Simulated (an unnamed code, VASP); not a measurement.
## Cross-check of AlN between VASP and the unnamed code

Aim: how closely do two programs agree when they are given the same cell, functional and k mesh? The cell is taken from a series of runs on this material, whose earlier steps may have relaxed, scaled, displaced or heated it; both programs get it as it stands.

Calculated with the unnamed code; plane waves, with VASP 6.6.1 beside it; LDA.

### 1. The structure

Symmetry: I-4m2, No. 119, tetragonal system. The conventional cell has a = 3.060 Å, b = 3.060 Å, c = 4.386 Å, α = 90.00°, β = 90.00°, γ = 90.00°. Nearest to N lie 4 Al at 1.88 Å. Al has 4 N at 1.88 Å nearest. Farther neighbours and most contacts between anions are not listed.

Coordinates:

```cif
data_structure
_symmetry_space_group_name_H-M 'P 1'
_symmetry_Int_Tables_number 1
_cell_length_a 3.0804
_cell_length_b 3.0804
_cell_length_c 3.0596
_cell_angle_alpha 60.223
_cell_angle_beta 60.223
_cell_angle_gamma 59.554
_cell_volume 20.53
loop_
_atom_site_label
_atom_site_type_symbol
_atom_site_fract_x
_atom_site_fract_y
_atom_site_fract_z
_atom_site_occupancy
N1 N 0.25000 0.25000 0.25000 1
Al2 Al 0.00000 0.00000 0.00000 1
```

### 2. VASP: zone-centre phonons, LDA, pair 1

Second derivatives magnify differences that forces hide, and they need a tight electronic threshold.

Lines of VASP's logs that name or quote its potential files are left out.

File INCAR:

```
SYSTEM = AlN
PREC = Accurate
ENCUT = 600
EDIFF = 1E-08
NELM = 120
ISMEAR = 0
SIGMA = 0.01
LREAL = .FALSE.
ALGO = Normal
GGA = PW92
NBANDS = 10
LORBIT = 11
LWAVE = .FALSE.
LCHARG = .FALSE.
ISIF = 2
IBRION = 8
LEPSILON = .TRUE.
LASPH = .TRUE.
GGA_COMPAT = .FALSE.
EFERMI = MIDGAP
KPAR = 2
```

File POSCAR:

```
AlN
1.0
    0.0000000000      2.1634624147      2.1927550100
    2.1634624147      0.0000000000      2.1927550100
    2.1634624147      2.1634624147      0.0000000000
N Al
1 1
Direct
    0.2500000000      0.2500000000      0.2500000000
    0.0000000000      0.0000000000      0.0000000000
```

File KPOINTS:

```
Automatic mesh
0
Gamma
12 12 12
0 0 0
```

Potentials, in the order of the species: N and Al (LDA family, release 64).

Launch:

```
> mpirun -np 2 vasp_std
```

Numbers of over 12 decimals in the logs are rounded to 6 here.

Output:

```text
[banner, memory and clock lines left out]
running    2 mpi-ranks, on    1 nodes
 distrk:  each k-point on    1 cores,    2 groups
 distr:  one band on    1 cores,    1 groups

 POSCAR found type information on POSCAR N Al
 POSCAR found :  2 types and       2 ions
|                                                                             |
|               ----> ADVICE to this user running VASP <----                  |
|                                                                             |
|     You enforced a specific xc type in the INCAR file but a different       |
|     [... a line on the potential file left out ...]
|     I HOPE YOU KNOW WHAT YOU ARE DOING!                                     |
|                                                                             |

 LDA part: xc-table for (Slater(with rela. corr.)+PW92), standard interpolation
 POSCAR, INCAR and KPOINTS ok, starting setup
 FFT: planning ... GRIDC
 FFT: planning ... GRID_SOFT
 FFT: planning ... GRID
 WAVECAR not read
 entering main loop
       N       E                     dE             d eps       ncg     rms          rms(c)
DAV:   1     0.113521744777E+02    0.11352E+02   -0.43752E+03  3340   0.761E+02
DAV:   2    -0.180843253929E+02   -0.29436E+02   -0.28456E+02  3954   0.139E+02
DAV:   3    -0.189548138601E+02   -0.87049E+00   -0.86906E+00  3858   0.232E+01
DAV:   4    -0.189584623389E+02   -0.36485E-02   -0.36483E-02  3686   0.179E+00
DAV:   5    -0.189584932062E+02   -0.30867E-04   -0.30867E-04  3694   0.158E-01    0.874E+00
DAV:   6    -0.164599671460E+02    0.24985E+01   -0.13305E+01  3408   0.194E+01    0.299E+00
DAV:   7    -0.164142522581E+02    0.45715E-01   -0.94060E-02  3644   0.273E+00    0.193E+00
DAV:   8    -0.163854294870E+02    0.28823E-01   -0.28781E-02  3464   0.165E+00    0.359E-01
DAV:   9    -0.163851136526E+02    0.31583E-03   -0.11736E-03  3698   0.233E-01    0.180E-01
DAV:  10    -0.163851340669E+02   -0.20414E-04   -0.57637E-05  3536   0.582E-02    0.406E-02
DAV:  11    -0.163851328396E+02    0.12273E-05   -0.12645E-06  3666   0.836E-03    0.801E-03
DAV:  12    -0.163851328405E+02   -0.91472E-09   -0.36146E-08  3702   0.156E-03
   1 F= -.16385133E+02 E0= -.16385133E+02  d E =0.000000E+00
 Linear response reoptimize wavefunctions to high precision
DAV:   1    -0.163851328361E+02    0.44187E-08   -0.17791E-08  3658   0.873E-04
DAV:   2    -0.163851328361E+02   -0.25238E-10   -0.95452E-11  1852   0.108E-04
 Linear response G [H, r] |phi>, progress :
  Direction:   1
       N       E                     dE             d eps       ncg     rms
RMM:   1    -0.337008448825E+02   -0.33701E+02    0.12841E+01  7965   0.489E+01
RMM:   2    -0.301758322028E+02    0.35250E+01   -0.92708E-01  5208   0.882E+00
RMM:   3    -0.302098153256E+02   -0.33983E-01    0.16850E-02  5323   0.797E-01
RMM:   4    -0.302125666899E+02   -0.27514E-02   -0.61481E-04  5601   0.957E-02
RMM:   5    -0.302127021375E+02   -0.13545E-03   -0.18249E-03  5697   0.131E-02
RMM:   6    -0.302127137736E+02   -0.11636E-04   -0.19382E-03  5899   0.203E-03
RMM:   7    -0.302127141563E+02   -0.38271E-06   -0.19407E-03  5793   0.516E-04
RMM:   8    -0.302127147594E+02   -0.60316E-06   -0.19427E-03  4726   0.301E-04
RMM:   9    -0.302127157766E+02   -0.10172E-05   -0.19405E-03  4122   0.286E-04
RMM:  10    -0.302127208062E+02   -0.50296E-05   -0.19268E-03  3886   0.286E-04
RMM:  11    -0.302126952074E+02    0.25599E-04   -0.22046E-03  3301   0.287E-04
 Linear response G [H, r] |phi>, progress :
  Direction:   2
       N       E                     dE             d eps       ncg     rms
RMM:   1    -0.297595712172E+02   -0.29760E+02    0.38653E+01  7832   0.476E+01
RMM:   2    -0.278964860490E+02    0.18631E+01   -0.72590E-01  5165   0.822E+00
RMM:   3    -0.279355983829E+02   -0.39112E-01    0.25765E-02  5300   0.739E-01
RMM:   4    -0.279389587097E+02   -0.33603E-02    0.11869E-03  5595   0.894E-02
RMM:   5    -0.279391431909E+02   -0.18448E-03   -0.52966E-04  5690   0.123E-02
RMM:   6    -0.279391568312E+02   -0.13640E-04   -0.66372E-04  5930   0.202E-03
RMM:   7    -0.279391577681E+02   -0.93694E-06   -0.67384E-04  5735   0.583E-04
RMM:   8    -0.279391582153E+02   -0.44721E-06   -0.68201E-04  4693   0.380E-04
RMM:   9    -0.279391578888E+02    0.32655E-06   -0.70480E-04  4079   0.366E-04
RMM:  10    -0.279391636623E+02   -0.57736E-05   -0.92861E-04  3758   0.365E-04
RMM:  11    -0.279391828035E+02   -0.19141E-04   -0.86911E-04  3295   0.366E-04
 Linear response G [H, r] |phi>, progress :
  Direction:   3
       N       E                     dE             d eps       ncg     rms
RMM:   1    -0.316877197285E+02   -0.31688E+02    0.25640E+01  7762   0.481E+01
RMM:   2    -0.290648688406E+02    0.26229E+01   -0.11608E+00  5149   0.848E+00
RMM:   3    -0.290705329628E+02   -0.56641E-02   -0.85764E-03  5255   0.765E-01
[...]
Direction:   2
       N       E                     dE             d eps       ncg     rms          rms(c)
RMM:   1    -0.184449387894E+00   -0.18445E+00   -0.62123E-01  7410   0.198E+00
RMM:   2    -0.188392591308E+00   -0.39432E-02   -0.13957E-03  5237   0.234E-01
RMM:   3    -0.188403995212E+00   -0.11404E-04   -0.13039E-05  5338   0.220E-02
RMM:   4    -0.188404140381E+00   -0.14517E-06   -0.17622E-07  5499   0.252E-03
[...]
RMM:   9    -0.215069914534E+00    0.18463E-06   -0.58140E-09 12305   0.624E-05    0.394E-06
 change of polarisation eV/A/(eV/A) component  2 :     0.044     0.402     0.005
 dielectric tensor                  component  2 :     0.384     4.543     0.045
 Linear response to external field, progress :
  Direction:   3
       N       E                     dE             d eps       ncg     rms          rms(c)
RMM:   1    -0.209090664343E+00   -0.20909E+00   -0.74153E-01 12625   0.210E+00
RMM:   2    -0.213280053617E+00   -0.41894E-02   -0.15381E-03  8980   0.249E-01    0.681E-01
RMM:   3    -0.206617352079E+00    0.66627E-02   -0.33367E-03  8790   0.373E-01    0.399E-01
RMM:   4    -0.213318342645E+00   -0.67010E-02   -0.46569E-03  8835   0.455E-01    0.510E-02
RMM:   5    -0.214434428531E+00   -0.11161E-02   -0.76339E-05  9231   0.717E-02    0.903E-03
RMM:   6    -0.214546931425E+00   -0.11250E-03   -0.51734E-07  9461   0.615E-03    0.386E-03
RMM:   7    -0.214578909426E+00   -0.31978E-04   -0.63171E-08  9409   0.199E-03    0.240E-04
RMM:   8    -0.214580693305E+00   -0.17839E-05   -0.55111E-10  9273   0.164E-04    0.940E-05
RMM:   9    -0.214580588583E+00    0.10472E-06   -0.81206E-11  7192   0.594E-05    0.406E-06
 change of polarisation eV/A/(eV/A) component  3 :     0.094     0.023     0.401
 dielectric tensor                  component  3 :     0.831     0.200     4.534
 Linear response DOF=           4
 Linear response progress:
  Degree of freedom:   1/  4
       N       E                     dE             d eps       ncg     rms          rms(c)
RMM:   1    -0.232348712185E+00   -0.23235E+00    0.19605E-01 18247   0.326E+00
RMM:   2    -0.232200498391E+00    0.14821E-03   -0.21028E-03 14790   0.394E-01    0.180E-01
RMM:   3    -0.233035288241E+00   -0.83479E-03   -0.68531E-04 13976   0.179E-01    0.896E-02
RMM:   4    -0.234845083680E+00   -0.18098E-02   -0.60892E-04 14135   0.164E-01    0.214E-02
RMM:   5    -0.234859229517E+00   -0.14146E-04   -0.16520E-05 15938   0.313E-02    0.195E-03
RMM:   6    -0.234876553887E+00   -0.17324E-04   -0.20192E-07 16284   0.290E-03    0.848E-04
RMM:   7    -0.234876752787E+00   -0.19890E-06   -0.82725E-08 16242   0.634E-04    0.595E-05
RMM:   8    -0.234875628681E+00    0.11241E-05   -0.73370E-08 16460   0.109E-04    0.265E-05
RMM:   9    -0.234875614216E+00    0.14464E-07   -0.77542E-08 16980   0.449E-05    0.241E-06
RMM:  10    -0.234875649434E+00   -0.35217E-07   -0.76682E-08 16420   0.267E-05    0.102E-06
RMM:  11    -0.234875647089E+00    0.23441E-08   -0.71367E-08 12701   0.249E-05    0.710E-08
 first order change of Fermi-energy   0.34053E-04
 force on displaced ion       1 direction 1 : -14.988  -0.000   0.000
 Born effective charge ion    1 direction 1 :  -2.529   0.000   0.000
 Linear response progress:
  Degree of freedom:   2/  4
       N       E                     dE             d eps       ncg     rms          rms(c)
RMM:   1    -0.232160675753E+00   -0.23216E+00    0.20176E-01 10685   0.326E+00
RMM:   2    -0.232246803245E+00   -0.86127E-04   -0.20359E-03  8705   0.388E-01    0.181E-01
RMM:   3    -0.233069757521E+00   -0.82295E-03   -0.69840E-04  8184   0.180E-01    0.900E-02
RMM:   4    -0.234882453593E+00   -0.18127E-02   -0.62696E-04  8295   0.165E-01    0.214E-02
RMM:   5    -0.234893606282E+00   -0.11153E-04   -0.16903E-05  9306   0.314E-02    0.203E-03
RMM:   6    -0.234910454000E+00   -0.16848E-04   -0.13172E-07  9470   0.289E-03    0.896E-04
RMM:   7    -0.234910557635E+00   -0.10363E-06   -0.10123E-08  9474   0.638E-04    0.567E-05
RMM:   8    -0.234909511082E+00    0.10466E-05   -0.12754E-09  9564   0.992E-05    0.271E-05
RMM:   9    -0.234909496638E+00    0.14444E-07   -0.12257E-09  9936   0.382E-05    0.244E-06
RMM:  10    -0.234909528890E+00   -0.32252E-07   -0.13898E-09  9530   0.196E-05    0.108E-06
RMM:  11    -0.234909526975E+00    0.19149E-08   -0.84926E-10  7596   0.180E-05    0.719E-08
 first order change of Fermi-energy  -0.58502E-01
 force on displaced ion       1 direction 3 :   0.000   0.000 -15.286
 Born effective charge ion    1 direction 3 :   0.000   0.000  -2.537
 Linear response progress:
  Degree of freedom:   3/  4
       N       E                     dE             d eps       ncg     rms          rms(c)
RMM:   1    -0.604560203084E-02   -0.60456E-02   -0.46856E-03 22553   0.682E-01
RMM:   2    -0.541701501300E-02    0.62859E-03   -0.27005E-04 14659   0.117E-01    0.891E-02
RMM:   3    -0.531370153359E-02    0.10331E-03   -0.59196E-05 15323   0.497E-02    0.482E-02
RMM:   4    -0.532584016884E-02   -0.12139E-04   -0.45379E-05 15285   0.469E-02    0.770E-03
RMM:   5    -0.532564138358E-02    0.19879E-06   -0.88830E-07 15630   0.704E-03    0.727E-04
RMM:   6    -0.532466655817E-02    0.97483E-06    0.40204E-08 15754   0.610E-04    0.321E-04
RMM:   7    -0.532372835237E-02    0.93821E-06    0.60312E-08 15845   0.379E-04    0.269E-05
RMM:   8    -0.532374162442E-02   -0.13272E-07    0.64172E-08 16136   0.370E-05    0.101E-05
RMM:   9    -0.532373522076E-02    0.64037E-08    0.66124E-08 16735   0.114E-05    0.694E-07
 first order change of Fermi-energy   0.39876E-07
 force on displaced ion       2 direction 1 : -14.985   0.000   0.000
 Born effective charge ion    2 direction 1 :   2.529   0.000   0.000
 Linear response progress:
  Degree of freedom:   4/  4
       N       E                     dE             d eps       ncg     rms          rms(c)
RMM:   1    -0.601386247634E-02   -0.60139E-02   -0.33673E-03 13072   0.690E-01
RMM:   2    -0.548271911734E-02    0.53114E-03   -0.21394E-04  8640   0.116E-01    0.901E-02
RMM:   3    -0.538330712661E-02    0.99412E-04   -0.55582E-05  8985   0.509E-02    0.486E-02
RMM:   4    -0.539856493558E-02   -0.15258E-04   -0.46176E-05  8930   0.477E-02    0.780E-03
RMM:   5    -0.539893249199E-02   -0.36756E-06   -0.80449E-07  9111   0.709E-03    0.726E-04
RMM:   6    -0.539802887570E-02    0.90362E-06   -0.66101E-09  9170   0.605E-04    0.321E-04
RMM:   7    -0.539709403147E-02    0.93484E-06   -0.19826E-09  9235   0.379E-04    0.269E-05
RMM:   8    -0.539710804232E-02   -0.14011E-07    0.51773E-11  9429   0.368E-05    0.102E-05
RMM:   9    -0.539710084315E-02    0.71992E-08    0.33710E-11  9730   0.111E-05    0.709E-07
 first order change of Fermi-energy   0.59321E-01
 force on displaced ion       2 direction 3 :  -0.000  -0.000 -15.285
 Born effective charge ion    2 direction 3 :   0.000   0.000   2.537
 Born effective charges drift removed
 Linear response finished
```

Hardware: 2 MPI ranks of Intel Xeon Platinum 8488C (Sapphire Rapids), shared host.

From OUTCAR (step 2):

```text
ion  position               nearest neighbor table
   1  0.250  0.250  0.250-   2 1.88   2 1.88   2 1.88   2 1.88
   2  0.000  0.000  0.000-   1 1.88   1 1.88   1 1.88   1 1.88

  LATTYP: Found a body centered tetragonal cell.
 ALAT       =     3.0595978886
 C/A-ratio  =     1.4333615657

 Subroutine GETGRP returns: Found  8 space group operations
 (whereof  8 operations were pure point group operations)

The static configuration has the point symmetry D_2d.

 Found    163 irreducible k-points:

   k-points           NKPTS =    163   k-points in BZ     NKDIM =    163   number of bands    NBANDS=     10

   dimension x,y,z NGX =    28 NGY =   28 NGZ =   24
   dimension x,y,z NGXF=    56 NGYF=   56 NGZF=   48

   ENCUT  =  600.0 eV  44.10 Ry    6.64 a.u.   6.15  6.15  6.11*2*pi/ulx,y,z

   NELECT =       8.0000    total number of electrons

 k-points in reciprocal lattice and weights: Automatic mesh
   0.00000000  0.00000000  0.00000000       0.001
   0.08333333 -0.00000000  0.00000000       0.005
   0.16666667 -0.00000000  0.00000000       0.005
   0.25000000 -0.00000000  0.00000000       0.005
   0.33333333  0.00000000  0.00000000       0.005
   0.41666667  0.00000000  0.00000000       0.005
   0.50000000 -0.00000000  0.00000000       0.002
   0.08333333  0.08333333  0.00000000       0.001
   0.16666667  0.08333333  0.00000000       0.005
[...]
-0.33333333  0.16666667  0.50000000       0.002
  -0.25000000  0.25000000  0.50000000       0.001

 average (electrostatic) potential at core
       1 -59.7401       2 -69.7190

  Total        0.0440056      0.0440056     -0.1976531      0.0000000      0.0000000     -0.0000000
  in kB        3.4347834      3.4347834    -15.4274953      0.0000000      0.0000000     -0.0000000
  external PRESSURE =      -2.8526428 kB  Pullay stress =       0.0000000 kB

  energy-cutoff  :      600.00
  volume of cell :       20.53
      direct lattice vectors                 reciprocal lattice vectors
     0.000000000  2.163462415  2.192755010    -0.231111018  0.231111018  0.228023650
     2.163462415  0.000000000  2.192755010     0.231111018 -0.231111018  0.228023650
     2.163462415  2.163462415  0.000000000     0.231111018  0.231111018 -0.228023650

 POSITION                                       TOTAL-FORCE (eV/Angst)
 -----------------------------------------------------------------------------------
      1.08173      1.08173      1.09638         0.000000      0.000000      0.000000
      0.00000      0.00000      0.00000        -0.000000     -0.000000      0.000000
 -----------------------------------------------------------------------------------
    total drift:                                0.000000      0.000000      0.000000

 MACROSCOPIC STATIC DIELECTRIC TENSOR (including local field effects in DFT)
 ------------------------------------------------------
           4.542895    -0.000000     0.000000
          -0.000000     4.542895     0.000000
          -0.000000    -0.000000     4.534365
 ------------------------------------------------------

 PIEZOELECTRIC TENSOR (including local field effects)  for field in x, y, z        (C/m^2)
          XX          YY          ZZ          XY          YZ          ZX
  --------------------------------------------------------------------------------
  x     0.00000     0.00000     0.00000     0.00000    -0.61031     0.00000
  y     0.00000     0.00000    -0.00000     0.00000     0.00000    -0.61031
  z     0.00000     0.00000     0.00000    -0.61039     0.00000     0.00000

 BORN EFFECTIVE CHARGES (including local field effects) (in |e|, cummulative output)
 ---------------------------------------------------------------------------------
 ion    1
    1    -2.52855     0.00000     0.00000
    2     0.00000    -2.52855     0.00000
    3     0.00000     0.00000    -2.53668
 ion    2
    1     2.52855     0.00000     0.00000
    2     0.00000     2.52855     0.00000
    3     0.00000     0.00000     2.53668

 Eigenvectors and eigenvalues of the dynamical matrix
 ----------------------------------------------------

   1 f  =   20.131830 THz   126.492016 2PiTHz  671.525551 cm-1    83.258520 meV
             X         Y         Z           dx          dy          dz
      1.081731  1.081731  1.096378     0.000000    0.000000    0.811406
      0.000000  0.000000  0.000000     0.000000    0.000000   -0.584483

   2 f  =   19.933785 THz   125.247665 2PiTHz  664.919498 cm-1    82.439474 meV
             X         Y         Z           dx          dy          dz
      1.081731  1.081731  1.096378     0.811421    0.000000    0.000000
      0.000000  0.000000  0.000000    -0.584462    0.000000    0.000000

   3 f  =   19.933785 THz   125.247665 2PiTHz  664.919498 cm-1    82.439474 meV
             X         Y         Z           dx          dy          dz
      1.081731  1.081731  1.096378     0.000000    0.811421    0.000000
      0.000000  0.000000  0.000000     0.000000   -0.584462    0.000000

   4 f/i=    0.000374 THz     0.002349 2PiTHz    0.012468 cm-1     0.001546 meV
             X         Y         Z           dx          dy          dz
      1.081731  1.081731  1.096378     0.000000    0.000000   -0.584483
      0.000000  0.000000  0.000000     0.000000    0.000000   -0.811406

   5 f/i=    0.000873 THz     0.005483 2PiTHz    0.029110 cm-1     0.003609 meV
             X         Y         Z           dx          dy          dz
      1.081731  1.081731  1.096378     0.000000   -0.584462    0.000000
      0.000000  0.000000  0.000000     0.000000   -0.811421    0.000000

   6 f/i=    0.000873 THz     0.005483 2PiTHz    0.029110 cm-1     0.003609 meV
             X         Y         Z           dx          dy          dz
      1.081731  1.081731  1.096378    -0.584462    0.000000    0.000000
      0.000000  0.000000  0.000000    -0.811421    0.000000    0.000000

 MACROSCOPIC STATIC DIELECTRIC TENSOR IONIC CONTRIBUTION
 ------------------------------------------------------
           3.760966     0.000000     0.000000
           0.000000     3.760966     0.000000
           0.000000     0.000000     3.711035
 ------------------------------------------------------

 ELASTIC MODULI CONTR FROM IONIC RELAXATION (kBar)
 Direction    XX          YY          ZZ          XY          YZ          ZX
 --------------------------------------------------------------------------------
 XX           0.0000      0.0000      0.0000      0.0000      0.0000      0.0000
 YY           0.0000      0.0000      0.0000      0.0000      0.0000      0.0000
 ZZ           0.0000      0.0000      0.0000      0.0000      0.0000      0.0000
 XY           0.0000      0.0000      0.0000   -433.4315      0.0000      0.0000
 YZ           0.0000      0.0000      0.0000      0.0000   -441.4600      0.0000
 ZX           0.0000      0.0000      0.0000      0.0000      0.0000   -429.5650
 --------------------------------------------------------------------------------

 PIEZOELECTRIC TENSOR IONIC CONTR  for field in x, y, z        (C/m^2)
          XX          YY          ZZ          XY          YZ          ZX
  --------------------------------------------------------------------------------
  x     0.00000     0.00000     0.00000     0.00000     1.21246     0.00000
  y     0.00000     0.00000     0.00000     0.00000     0.00000     1.19601
  z     0.00000     0.00000     0.00000     1.19338     0.00000     0.00000
```

(Continued in part 2 of 2.)

[Lines on the potential files, build, host, timing and source positions are cut from VASP's logs without a mark.]

[Logs are printed without paths, hosts, clocks, repeated set-up lines and the standing remarks that a program may print on its own settings, such as how far it seeks lower states.]

[Hosts, paths, dates, database ids (printed as entryN), source tags and the programs' standing remarks are cut or masked in the printed files.]

[VASP runs that did not converge can be left out without a line of their own.]
